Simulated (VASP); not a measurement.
# Cr2O3 (Eskolaite) with AM05 + U: from relaxation to properties, part 3 of 10

What structure and properties does AM05 + U give Cr2O3 (Eskolaite), and how near are they to the measured ones? The start is a cell from a database of measured crystal structures.

VASP 6.6.1; AM05, DFT+U (Cr d 5 eV), spin-polarised from a ferromagnetic start; plane waves and PAW (Cr_pv, O).

Still holding for the runs below: The magnetic state follows from one typed start and may not be the lowest. Experiment finds antiferromagnetic order in this phase (below 307 K, arxiv:2307.11956), so this ferromagnetic run describes another state.

So far, gap on the k-mesh (eV): step 3 (full relaxation (AM05 + U)) 2.77. The relaxed cell has a = 5.051, c = 13.663 Å (conventional setting).

### 4. Second relaxation

A relaxation keeps the plane waves of the cell it began with, so it is repeated from the new cell, on a basis made for it.

Contents of INCAR:

```
SYSTEM = Cr2O3
PREC = Accurate
ENCUT = 520
EDIFF = 1E-06
NELM = 100
ISMEAR = 0
SIGMA = 0.05
LREAL = .FALSE.
ALGO = Normal
GGA = AM
NBANDS = 64
ISPIN = 2
MAGMOM = 3 3 3 3 0 0 0 0 0 0
LDAU = .TRUE.
LDAUTYPE = 2
LDAUL = 2 -1
LDAUU = 5 0
LDAUJ = 0 0
LDAUPRINT = 1
LASPH = .TRUE.
LMAXMIX = 4
LORBIT = 11
LWAVE = .FALSE.
LCHARG = .FALSE.
KPAR = 8
IBRION = 2
NSW = 60
ISIF = 3
EDIFFG = -0.01
```

Contents of POSCAR:

```
Cr2O3
1.0
    2.5256403865      1.4581791570      4.5542155452
   -2.5256403865      1.4581791570      4.5542155452
    0.0000000000     -2.9163583140      4.5542155452
Cr O
4 6
Direct
    0.3496014528      0.3496014528      0.3496014528
    0.1503985472      0.1503985472      0.1503985472
    0.6503985472      0.6503985472      0.6503985472
    0.8496014528      0.8496014528      0.8496014528
    0.5506155540      0.9493844460      0.2500000000
    0.2500000000      0.5506155540      0.9493844460
    0.9493844460      0.2500000000      0.5506155540
    0.4493844460      0.0506155540      0.7500000000
    0.7500000000      0.4493844460      0.0506155540
    0.0506155540      0.7500000000      0.4493844460
```

Contents of KPOINTS:

```
Automatic mesh
0
Gamma
7 7 7
0 0 0
```

PAW data sets: Cr_pv and O (PBE family, release 64).

On the command line:

```console
$ mpirun -np 8 vasp_std
```

Log:

```text
[... set-up lines as in an earlier step ...]
 entering main loop
       N       E                     dE             d eps       ncg     rms          rms(c)
DAV:   1     0.115993584668E+04    0.11599E+04   -0.44235E+04 11520   0.150E+03
DAV:   2     0.305068660996E+02   -0.11294E+04   -0.10388E+04 11424   0.477E+02
DAV:   3    -0.838576888713E+02   -0.11436E+03   -0.11028E+03 12392   0.162E+02
DAV:   4    -0.868438179504E+02   -0.29861E+01   -0.29682E+01 12640   0.270E+01
DAV:   5    -0.869133686797E+02   -0.69551E-01   -0.69456E-01 15968   0.348E+00    0.404E+01
DAV:   6    -0.759864772881E+02    0.10927E+02   -0.89050E+01 14064   0.625E+01    0.242E+01
DAV:   7    -0.774116955047E+02   -0.14252E+01   -0.16154E+01 13232   0.317E+01    0.159E+01
DAV:   8    -0.777591807407E+02   -0.34749E+00   -0.20108E+00 12496   0.604E+00    0.105E+01
DAV:   9    -0.778291147989E+02   -0.69934E-01   -0.40291E-01 13000   0.588E+00    0.259E+00
DAV:  10    -0.778338499064E+02   -0.47351E-02   -0.15923E-01 12072   0.299E+00    0.595E-01
DAV:  11    -0.778336226725E+02    0.22723E-03   -0.51048E-03 13072   0.459E-01    0.272E-01
DAV:  12    -0.778342872018E+02   -0.66453E-03   -0.56484E-04 12424   0.121E-01    0.155E-01
DAV:  13    -0.778345786595E+02   -0.29146E-03   -0.28420E-04 12008   0.100E-01    0.544E-02
DAV:  14    -0.778346040317E+02   -0.25372E-04   -0.59558E-05 12144   0.455E-02    0.168E-02
DAV:  15    -0.778346059175E+02   -0.18858E-05   -0.61244E-06 10880   0.143E-02    0.503E-03
DAV:  16    -0.778346071500E+02   -0.12325E-05   -0.11823E-06  9136   0.568E-03    0.381E-03
DAV:  17    -0.778346072891E+02   -0.13916E-06   -0.30030E-07  7800   0.324E-03
   1 F= -.77834607E+02 E0= -.77834607E+02  d E =-.778346E+02  mag=    12.0000
 curvature:   0.00 expect dE= 0.000E+00 dE for cont linesearch  0.000E+00
 trial: gam= 0.00000 g(F)=  0.128E-04 g(S)=  0.817E-04 ort = 0.000E+00 (trialstep = 0.100E+01)
 search vector abs. value=  0.945E-04
 reached required accuracy - stopping structural energy minimisation
```

The job ended after 87 s (8 MPI ranks of Intel Xeon Platinum 8375C at 2.90GHz (Ice Lake), shared host; peak memory 4.3 GiB; 11 min of CPU time).

From OUTCAR (step 4):

```text
  LATTYP: Found a trigonal (rhomboedric) cell.
 ALAT       =     5.4079594163
 COS(alpha) =     0.5637793956

 Found     44 irreducible k-points:

   ENCUT  =  520.0 eV  38.22 Ry    6.18 a.u.  10.06 10.06 10.06*2*pi/ulx,y,z

   NELECT =      84.0000    total number of electrons

atom =   1  type =  1  l = 2

 onsite density matrix

spin component  1

  0.7403 -0.2896  0.0000  0.0667 -0.0000
 -0.2896  0.5305 -0.0000  0.0000  0.0667
  0.0000 -0.0000  0.9584 -0.0000 -0.0000
  0.0667  0.0000 -0.0000  0.5305  0.2896
 -0.0000  0.0667 -0.0000  0.2896  0.7403

spin component  2

  0.0920  0.0672 -0.0000 -0.0125  0.0000
  0.0672  0.1335  0.0000  0.0000 -0.0125
 -0.0000  0.0000  0.0492  0.0000 -0.0000
 -0.0125  0.0000  0.0000  0.1335 -0.0672
  0.0000 -0.0125 -0.0000 -0.0672  0.0920

 occupancies and eigenvectors

  o =  0.0413  v =  0.0000  0.0000  0.0000  0.0000  0.0000  0.7897 -0.5955 -0.0000 -0.0002 -0.1474      0.0000  0.0000  0.0000  0.0000  0.0000  0.0000  0.0000  0.0000  0.0000  0.0000
  o =  0.0413  v =  0.0000  0.0000  0.0000  0.0000  0.0000 -0.1474  0.0002 -0.0000 -0.5955 -0.7897      0.0000  0.0000  0.0000  0.0000  0.0000  0.0000  0.0000  0.0000  0.0000  0.0000
  o =  0.0492  v =  0.0000  0.0000  0.0000  0.0000  0.0000  0.0000  0.0000 -1.0000  0.0000  0.0000      0.0000  0.0000  0.0000  0.0000  0.0000  0.0000  0.0000  0.0000  0.0000  0.0000
  o =  0.1842  v =  0.0000  0.0000  0.0000  0.0000  0.0000 -0.5855 -0.8033 -0.0000  0.0000  0.1090      0.0000  0.0000  0.0000  0.0000  0.0000  0.0000  0.0000  0.0000  0.0000  0.0000
  o =  0.1842  v =  0.0000  0.0000  0.0000  0.0000  0.0000  0.1090 -0.0000 -0.0000 -0.8033  0.5855      0.0000  0.0000  0.0000  0.0000  0.0000  0.0000  0.0000  0.0000  0.0000  0.0000
  o =  0.3203  v =  0.5628  0.8164 -0.0000  0.0000 -0.1296  0.0000  0.0000  0.0000  0.0000  0.0000      0.0000  0.0000  0.0000  0.0000  0.0000  0.0000  0.0000  0.0000  0.0000  0.0000
  o =  0.3203  v =  0.1296  0.0000  0.0000 -0.8164  0.5628  0.0000  0.0000  0.0000  0.0000  0.0000      0.0000  0.0000  0.0000  0.0000  0.0000  0.0000  0.0000  0.0000  0.0000  0.0000
  o =  0.9505  v =  0.7955 -0.5776 -0.0000  0.0000 -0.1832  0.0000  0.0000  0.0000  0.0000  0.0000      0.0000  0.0000  0.0000  0.0000  0.0000  0.0000  0.0000  0.0000  0.0000  0.0000
  o =  0.9505  v = -0.1832 -0.0000 -0.0000 -0.5776 -0.7955  0.0000  0.0000  0.0000  0.0000  0.0000      0.0000  0.0000  0.0000  0.0000  0.0000  0.0000  0.0000  0.0000  0.0000  0.0000
  o =  0.9584  v = -0.0000  0.0000 -1.0000  0.0000  0.0000  0.0000  0.0000  0.0000  0.0000  0.0000      0.0000  0.0000  0.0000  0.0000  0.0000  0.0000  0.0000  0.0000  0.0000  0.0000

atom =   2  type =  1  l = 2

 onsite density matrix

spin component  1

  0.7403  0.2896 -0.0000  0.0667  0.0000
  0.2896  0.5305 -0.0000 -0.0000  0.0667
 -0.0000 -0.0000  0.9584  0.0000 -0.0000
  0.0667 -0.0000  0.0000  0.5305 -0.2896
  0.0000  0.0667 -0.0000 -0.2896  0.7403

spin component  2

  0.0920 -0.0672  0.0000 -0.0125 -0.0000
 -0.0672  0.1335  0.0000 -0.0000 -0.0125
  0.0000  0.0000  0.0492 -0.0000 -0.0000
 -0.0125 -0.0000 -0.0000  0.1335  0.0672
 -0.0000 -0.0125 -0.0000  0.0672  0.0920

 occupancies and eigenvectors

  o =  0.0413  v =  0.0000  0.0000  0.0000  0.0000  0.0000  0.7896  0.5955  0.0000 -0.0005  0.1478      0.0000  0.0000  0.0000  0.0000  0.0000  0.0000  0.0000  0.0000  0.0000  0.0000
  o =  0.0413  v =  0.0000  0.0000  0.0000  0.0000  0.0000 -0.1478 -0.0005  0.0000 -0.5955  0.7896      0.0000  0.0000  0.0000  0.0000  0.0000  0.0000  0.0000  0.0000  0.0000  0.0000
  o =  0.0492  v =  0.0000  0.0000  0.0000  0.0000  0.0000 -0.0000  0.0000 -1.0000 -0.0000  0.0000      0.0000  0.0000  0.0000  0.0000  0.0000  0.0000  0.0000  0.0000  0.0000  0.0000
  o =  0.1842  v =  0.0000  0.0000  0.0000  0.0000  0.0000 -0.5855  0.8033  0.0000  0.0000 -0.1090      0.0000  0.0000  0.0000  0.0000  0.0000  0.0000  0.0000  0.0000  0.0000  0.0000
  o =  0.1842  v =  0.0000  0.0000  0.0000  0.0000  0.0000  0.1090  0.0000  0.0000 -0.8033 -0.5855      0.0000  0.0000  0.0000  0.0000  0.0000  0.0000  0.0000  0.0000  0.0000  0.0000
  o =  0.3203  v =  0.5628 -0.8164  0.0000  0.0000  0.1296  0.0000  0.0000  0.0000  0.0000  0.0000      0.0000  0.0000  0.0000  0.0000  0.0000  0.0000  0.0000  0.0000  0.0000  0.0000
  o =  0.3203  v =  0.1296 -0.0000 -0.0000 -0.8164 -0.5628  0.0000  0.0000  0.0000  0.0000  0.0000      0.0000  0.0000  0.0000  0.0000  0.0000  0.0000  0.0000  0.0000  0.0000  0.0000
  o =  0.9505  v =  0.7955  0.5776  0.0000 -0.0000  0.1832  0.0000  0.0000  0.0000  0.0000  0.0000      0.0000  0.0000  0.0000  0.0000  0.0000  0.0000  0.0000  0.0000  0.0000  0.0000
  o =  0.9505  v = -0.1832 -0.0000  0.0000 -0.5776  0.7955  0.0000  0.0000  0.0000  0.0000  0.0000      0.0000  0.0000  0.0000  0.0000  0.0000  0.0000  0.0000  0.0000  0.0000  0.0000
  o =  0.9584  v =  0.0000  0.0000 -1.0000 -0.0000  0.0000  0.0000  0.0000  0.0000  0.0000  0.0000      0.0000  0.0000  0.0000  0.0000  0.0000  0.0000  0.0000  0.0000  0.0000  0.0000

atom =   3  type =  1  l = 2

 onsite density matrix

spin component  1

spin component  2

 occupancies and eigenvectors

  o =  0.0413  v =  0.0000  0.0000  0.0000  0.0000  0.0000  0.7897 -0.5955 -0.0000 -0.0001 -0.1472      0.0000  0.0000  0.0000  0.0000  0.0000  0.0000  0.0000  0.0000  0.0000  0.0000
[...]
-0.0000 -0.0125 -0.0000  0.0672  0.0920

 occupancies and eigenvectors

  o =  0.0413  v =  0.0000  0.0000  0.0000  0.0000  0.0000  0.7897  0.5955  0.0000 -0.0003  0.1475      0.0000  0.0000  0.0000  0.0000  0.0000  0.0000  0.0000  0.0000  0.0000  0.0000
  o =  0.0413  v =  0.0000  0.0000  0.0000  0.0000  0.0000 -0.1475 -0.0003  0.0000 -0.5955  0.7897      0.0000  0.0000  0.0000  0.0000  0.0000  0.0000  0.0000  0.0000  0.0000  0.0000
  o =  0.0492  v =  0.0000  0.0000  0.0000  0.0000  0.0000 -0.0000  0.0000 -1.0000 -0.0000  0.0000      0.0000  0.0000  0.0000  0.0000  0.0000  0.0000  0.0000  0.0000  0.0000  0.0000
  o =  0.1842  v =  0.0000  0.0000  0.0000  0.0000  0.0000 -0.5855  0.8033  0.0000  0.0001 -0.1090      0.0000  0.0000  0.0000  0.0000  0.0000  0.0000  0.0000  0.0000  0.0000  0.0000
  o =  0.1842  v =  0.0000  0.0000  0.0000  0.0000  0.0000  0.1090  0.0001  0.0000 -0.8033 -0.5855      0.0000  0.0000  0.0000  0.0000  0.0000  0.0000  0.0000  0.0000  0.0000  0.0000
  o =  0.3203  v =  0.5628 -0.8164  0.0000  0.0001  0.1297  0.0000  0.0000  0.0000  0.0000  0.0000      0.0000  0.0000  0.0000  0.0000  0.0000  0.0000  0.0000  0.0000  0.0000  0.0000
  o =  0.3203  v =  0.1297 -0.0001 -0.0000 -0.8164 -0.5628  0.0000  0.0000  0.0000  0.0000  0.0000      0.0000  0.0000  0.0000  0.0000  0.0000  0.0000  0.0000  0.0000  0.0000  0.0000
  o =  0.9505  v =  0.7955  0.5776  0.0000 -0.0000  0.1832  0.0000  0.0000  0.0000  0.0000  0.0000      0.0000  0.0000  0.0000  0.0000  0.0000  0.0000  0.0000  0.0000  0.0000  0.0000
  o =  0.9505  v = -0.1832 -0.0000  0.0000 -0.5776  0.7955  0.0000  0.0000  0.0000  0.0000  0.0000      0.0000  0.0000  0.0000  0.0000  0.0000  0.0000  0.0000  0.0000  0.0000  0.0000
  o =  0.9584  v =  0.0000  0.0000 -1.0000 -0.0000  0.0000  0.0000  0.0000  0.0000  0.0000  0.0000      0.0000  0.0000  0.0000  0.0000  0.0000  0.0000  0.0000  0.0000  0.0000  0.0000

 E-fermi :   5.5531

 spin component 1
 k-point     1 :       0.0000    0.0000    0.0000
  band No.  band energies     occupation
    ...
     44       4.3331      1.00000
     45       4.8108      1.00000
     46       5.0307      1.00000
     47       5.0307      1.00000
     48       5.1297      1.00000
     49       8.1739      0.00000
     50       8.1739      0.00000
     51       8.2529      0.00000
     52       8.2529      0.00000
     53       9.6590      0.00000
    ...

 k-point     2 :       0.1429   -0.0000    0.0000
  band No.  band energies     occupation
    ...
     44       4.4118      1.00000
     45       4.7478      1.00000
     46       4.8981      1.00000
     47       5.0210      1.00000
     48       5.1168      1.00000
     49       8.2077      0.00000
     50       8.2112      0.00000
     51       8.2972      0.00000
     52       8.3930      0.00000
     53       9.5825      0.00000
    ...

 k-point     3 :       0.2857   -0.0000    0.0000
  band No.  band energies     occupation
    ...
     44       4.4818      1.00000
     45       4.5765      1.00000
     46       4.5960      1.00000
     47       4.9780      1.00000
     48       5.1172      1.00000
     49       8.3010      0.00000
     50       8.3639      0.00000
     51       8.4772      0.00000
     52       8.7213      0.00000
     53       9.3425      0.00000
    ...

 k-point     4 :       0.4286    0.0000    0.0000
  band No.  band energies     occupation
    ...
     44       4.3655      1.00000
     45       4.4586      1.00000
     46       4.5324      1.00000
     47       4.9471      1.00000
     48       5.0508      1.00000
     49       8.5095      0.00000
     50       8.6114      0.00000
     51       8.7815      0.00000
     52       8.9170      0.00000
     53       9.0483      0.00000
    ...

  Total        0.0884944      0.0884944      0.0356466      0.0000000      0.0000000      0.0000000
  in kB        1.4088966      1.4088966      0.5675205      0.0000000      0.0000000      0.0000000
  external PRESSURE =       1.1284379 kB  Pullay stress =       0.0000000 kB

  energy-cutoff  :      520.00
  volume of cell :      100.63
      direct lattice vectors                 reciprocal lattice vectors
     2.525640387  1.458179157  4.554215545     0.197969593  0.114297798  0.073192261
    -2.525640387  1.458179157  4.554215545    -0.197969593  0.114297798  0.073192261
     0.000000000 -2.916358314  4.554215545     0.000000000 -0.228595596  0.073192261

 POSITION                                       TOTAL-FORCE (eV/Angst)
 -----------------------------------------------------------------------------------
      0.00000      0.00000      4.77648         0.000000      0.000000     -0.007709
      0.00000      0.00000      2.05484         0.000000      0.000000      0.007709
      0.00000      0.00000      8.88617         0.000000     -0.000000      0.007709
      0.00000      0.00000     11.60780         0.000000      0.000000     -0.007709
     -1.00715      1.45818      7.96988         0.002124      0.000000     -0.000000
     -0.75925     -1.60130      7.96988        -0.001062      0.001840     -0.000000
      1.76639      0.14313      7.96988        -0.001062     -0.001840     -0.000000
      1.00715     -1.45818      5.69277        -0.002124      0.000000      0.000000
      0.75925      1.60130      5.69277         0.001062     -0.001840     -0.000000
     -1.76639     -0.14313      5.69277         0.001062      0.001840     -0.000000
 -----------------------------------------------------------------------------------
    total drift:                               -0.000000      0.000000      0.000000

  FREE ENERGIE OF THE ION-ELECTRON SYSTEM (eV)
  ---------------------------------------------------
  free  energy   TOTEN  =       -77.8346072891 eV

  energy  without entropy=      -77.8346072891  energy(sigma->0) =      -77.83460729

 total charge
# of ion       s       p       d       tot
------------------------------------------
    1        0.292   6.344   3.971  10.606
    2        0.292   6.344   3.971  10.606
    3        0.292   6.344   3.971  10.606
    4        0.292   6.344   3.971  10.606
    5        1.551   3.500   0.000   5.051
    6        1.551   3.500   0.000   5.051
    7        1.551   3.500   0.000   5.051
    8        1.551   3.500   0.000   5.051
    9        1.551   3.500   0.000   5.051
   10        1.551   3.500   0.000   5.051
--------------------------------------------------
tot         10.472  46.376  15.882  72.730

[... 6 parts as in an earlier step ...]

[... 11 further parts left out ...]
```

CONTCAR:

```
Cr2O3
   1.00000000000000
     2.5256403865000001    1.4581791570000000    4.5542155451999999
    -2.5256403865000001    1.4581791570000000    4.5542155451999999
     0.0000000000000000   -2.9163583140000000    4.5542155451999999
  Cr              O
     4     6
Direct
     0.3496014528000018    0.3496014528000018    0.3496014528000018
     0.1503985471999982    0.1503985471999982    0.1503985471999982
     0.6503985471999982    0.6503985471999982    0.6503985471999982
     0.8496014528000018    0.8496014528000018    0.8496014528000018
     0.5506155539999966    0.9493844460000034    0.2500000000000000
     0.2500000000000000    0.5506155539999966    0.9493844460000034
     0.9493844460000034    0.2500000000000000    0.5506155539999966
     0.4493844460000034    0.0506155539999966    0.7500000000000000
     0.7500000000000000    0.4493844460000034    0.0506155539999966
     0.0506155539999966    0.7500000000000000    0.4493844460000034
```

Little changed from the start: no atom moved by 0.005 Å and no cell edge by 0.1 %.

Numbers from this step:

```yaml
free_energy_toten: -77.8346 eV
fermi_energy: 5.553 eV
pressure: 0.1128 GPa
scf_cycles_over_all_ionic_steps: 17
```

It ends with a largest force of 0.008 eV/Å and a pressure of 0.11 GPa. The volume moved by under 0.01 %: the run met its threshold at the first step.

(Part 3 of 10 ends here.)

[Lines on the potential files, build, host, timing and source positions are cut from VASP's logs without a mark.]

[Logs are printed without paths, hosts, clocks, repeated set-up lines and the standing remarks that a program may print on its own settings, such as how far it seeks lower states.]

[Hosts, paths, dates, database ids (printed as entryN), source tags and the programs' standing remarks are cut or masked in the printed files.]

[A measured line is paired with the nearest computed mode of its activity, which favours agreement.]

[In band tables of VASP the shares of atoms and orbitals are scaled to a sum of 1 inside the atoms' spheres.]
